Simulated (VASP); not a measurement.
# Li (I4/mmm) in VASP: further runs, part 2 of 2

VASP 6.6.1.

### Step 5. Single point, PBEsol

Input file INCAR:

```
PREC = Accurate
ENCUT = 520
EDIFF = 1E-7
ISMEAR = 0
SIGMA = 0.15
LREAL = False
LASPH = True
NELM = 80
ALGO = Normal
ISIF = 2
LWAVE = False
LCHARG = True
GGA = PS
LELF = True
LVHAR = True
NBANDS = 8
```

Input file KPOINTS:

```
regular mesh
0
Gamma
  22 22 22
```

Input file POSCAR:

```
Li
1.0
   -1.5287658133      1.5287658133      2.2931487199
    1.5287658133     -1.5287658133      2.2931487199
    1.5287658133      1.5287658133     -2.2931487199
Li
1
Direct
    0.0000000000      0.0000000000      0.0000000000
```

Potentials or basis: VASP PAW PBE potentials, release 64 (Li_sv).

On the command line:

```sh
cat potpaw_PBE.64/Li_sv/POTCAR > POTCAR
mpirun -np 1 vasp_std > vasp.out
```

OUTCAR:

```text
PREC = Accurate
   ENCUT = 520
   EDIFF = 1E-7
   ISMEAR = 0
   LREAL = False
   LASPH = True
   NELM = 80
   ISIF = 2
   GGA = PS

 ion  position               nearest neighbor table
   1  0.000  0.000  0.000-

  LATTYP: Found a body centered tetragonal cell.
 ALAT       =     3.0575316266
 C/A-ratio  =     1.5000000000

  Lattice vectors:

 A1 = (  -1.5287658133,   1.5287658133,   2.2931487199)
 A2 = (   1.5287658133,  -1.5287658133,   2.2931487199)
 A3 = (   1.5287658133,   1.5287658133,  -2.2931487199)
[... 435 lines left out ...]
  band No.  band energies     occupation
      1     -45.5200      2.00000
      2       0.1799      1.99522
      3       3.7515      0.00000
      4      11.8711      0.00000
      5      13.0305      0.00000
      6      15.7440      0.00000
      7      16.5582      0.00000
      8      18.6350      0.00000

 [... further k-points ...]
[... 5 lines left out ...]
  --------------------------------------------------------------------------------------
  -------------------------------------------------------------------------------------
  Total       -0.0957551     -0.0957551     -0.1365552      0.0000000      0.0000000      0.0000000
  in kB       -7.1564597     -7.1564597    -10.2057433      0.0000000      0.0000000      0.0000000
  external PRESSURE =      -8.1728876 kB  Pullay stress =       0.0000000 kB

 VOLUME and BASIS-vectors are now :
 -----------------------------------------------------------------------------
  energy-cutoff  :      520.00
  volume of cell :       21.44
      direct lattice vectors                 reciprocal lattice vectors
    -1.528765813  1.528765813  2.293148720     0.000000000  0.327061212  0.218040808
     1.528765813 -1.528765813  2.293148720     0.327061212  0.000000000  0.218040808
     1.528765813  1.528765813 -2.293148720     0.327061212  0.327061212  0.000000000

 POSITION                                       TOTAL-FORCE (eV/Angst)
 -----------------------------------------------------------------------------------
      0.00000      0.00000      0.00000         0.000000      0.000000      0.000000
 -----------------------------------------------------------------------------------
    total drift:                                0.000000      0.000000     -0.000000

  FREE ENERGIE OF THE ION-ELECTRON SYSTEM (eV)
  ---------------------------------------------------
  free  energy   TOTEN  =        -1.9669681157 eV

  energy  without entropy=       -1.9611780901  energy(sigma->0) =       -1.96407310
```

stdout:

```text
POSCAR found type information on POSCAR Li
 POSCAR found :  1 types and       1 ions
 scaLAPACK will be used
 -----------------------------------------------------------------------------
|                                                                             |
|                                                                             |
|     You enforced a specific xc type in the INCAR file but a different       |
|     I HOPE YOU KNOW WHAT YOU ARE DOING!                                     |
|                                                                             |
 -----------------------------------------------------------------------------

 LDA part: xc-table for (Slater+PW92), standard interpolation
 POSCAR, INCAR and KPOINTS ok, starting setup
 FFT: planning ... GRIDC
 FFT: planning ... GRID_SOFT
 FFT: planning ... GRID
 WAVECAR not read
 entering main loop
```

It took 39 s on 1 thread of Intel Xeon Platinum 8488C (Sapphire Rapids), shared host; peak memory 0.22 GiB.

What came out:

```
Free energy            : -1.9670 eV
Band gap on the k mesh : none (metal or under the smearing width)
```

Caveat: the cutoff is under 1.25 times the usual one of these potentials, so pressure, stress and relaxed cells hold a basis-set (Pulay) error; the PAW data sets were made with another functional, which shifts forces and pressure a little.

### Step 6. Single point, PBEsol

Input file INCAR:

```
SYSTEM = Li
PREC = Accurate ; ENCUT = 520
EDIFF = 1E-6 ; ISMEAR = 0
SIGMA = 0.15 ; LREAL = .False.
LASPH = .True. ; NELM = 80
ALGO = Fast ; ISIF = 2
LWAVE = .False. ; LCHARG = .False.
GGA = PS ; NBANDS = 8
```

Input file KPOINTS:

```
regular mesh
0
Gamma
  22 22 22
  0 0 0
```

Input file POSCAR:

```
Li
1.0
   -1.7739755820      1.7739755820      1.7030165588
    1.7739755820     -1.7739755820      1.7030165588
    1.7739755820      1.7739755820     -1.7030165588
Li
1
Direct
    0.0000000000      0.0000000000      0.0000000000
```

Potentials or basis: VASP PAW PBE potentials, release 64 (Li_sv).

On the command line:

```sh
cat potpaw_PBE.64/Li_sv/POTCAR > POTCAR
mpirun -np 1 vasp_std > vasp.out
```

It took 51 s on 1 thread of Intel Xeon Platinum 8488C (Sapphire Rapids), shared host; peak memory 0.22 GiB.

Results (log left out):

| Property | Result |
| --- | --- |
| Free energy | -1.9662 eV |
| Band gap on the k mesh | none (metal or under the smearing width) |

Levels at points of the mesh, in eV from the Fermi level:
| k point | band 1 | band 2 | band 3 | band 4 | band 5 |
| --- | --- | --- | --- | --- | --- |
| (0.00, 0.00, 0.00) | -46.03 | -3.49 | 13.95 | 13.95 | 14.21 |
| (0.50, 0.00, 0.00) | -46.01 | 0.31 | 3.16 | 9.81 | 11.16 |
| (0.50, 0.50, 0.00) | -46.02 | 0.13 | 2.92 | 10.35 | 11.90 |
| (0.50, 0.50, 0.50) | -46.00 | 5.03 | 5.03 | 5.91 | 7.24 |

Caveat: the cutoff is under 1.25 times the usual one of these potentials, so pressure, stress and relaxed cells hold a basis-set (Pulay) error; the PAW data sets were made with another functional, which shifts forces and pressure a little.

### Step 7. Single point, PBEsol

Input file INCAR:

```
PREC = Accurate
ENCUT = 520
EDIFF = 1E-6
ISMEAR = 0
SIGMA = 0.15
LREAL = False
LASPH = True
NELM = 60
ALGO = Normal
ISIF = 2
LWAVE = False
LCHARG = False
GGA = PS
NBANDS = 8
```

Input file KPOINTS:

```
regular mesh
0
Gamma
  22 22 22
```

Input file POSCAR:

```
Li
1.0
   -1.7217692569      1.7217692569      1.8078577198
    1.7217692569     -1.7217692569      1.8078577198
    1.7217692569      1.7217692569     -1.8078577198
Li
1
Direct
    0.0000000000      0.0000000000      0.0000000000
```

On the command line:

```sh
cat potpaw_PBE.64/Li_sv/POTCAR > POTCAR
mpirun -np 1 vasp_std > vasp.out
```

Wall time 34 s (1 thread of Intel Xeon Platinum 8488C (Sapphire Rapids), shared host); peak memory 0.22 GiB.

The run converged. Its results:

```yaml
Free_energy: -1.9661 eV
Band_gap_on_the_k_mesh: none (metal or under the smearing width)
```

Levels at points of the mesh, in eV from the Fermi level:
```csv
k point,band 1,band 2,band 3,band 4,band 5,band 6
"(0.00, 0.00, 0.00)",-46.02,-3.49,13.90,14.10,14.10,18.31
"(0.50, 0.00, 0.00)",-46.01,0.18,2.98,10.20,11.70,13.45
"(0.50, 0.50, 0.00)",-46.01,0.39,3.27,9.57,10.83,12.56
"(0.50, 0.50, 0.50)",-46.00,4.65,5.67,5.67,7.15,7.84
```

Caveat: the cutoff is under 1.25 times the usual one of these potentials, so pressure, stress and relaxed cells hold a basis-set (Pulay) error; the PAW data sets were made with another functional, which shifts forces and pressure a little.
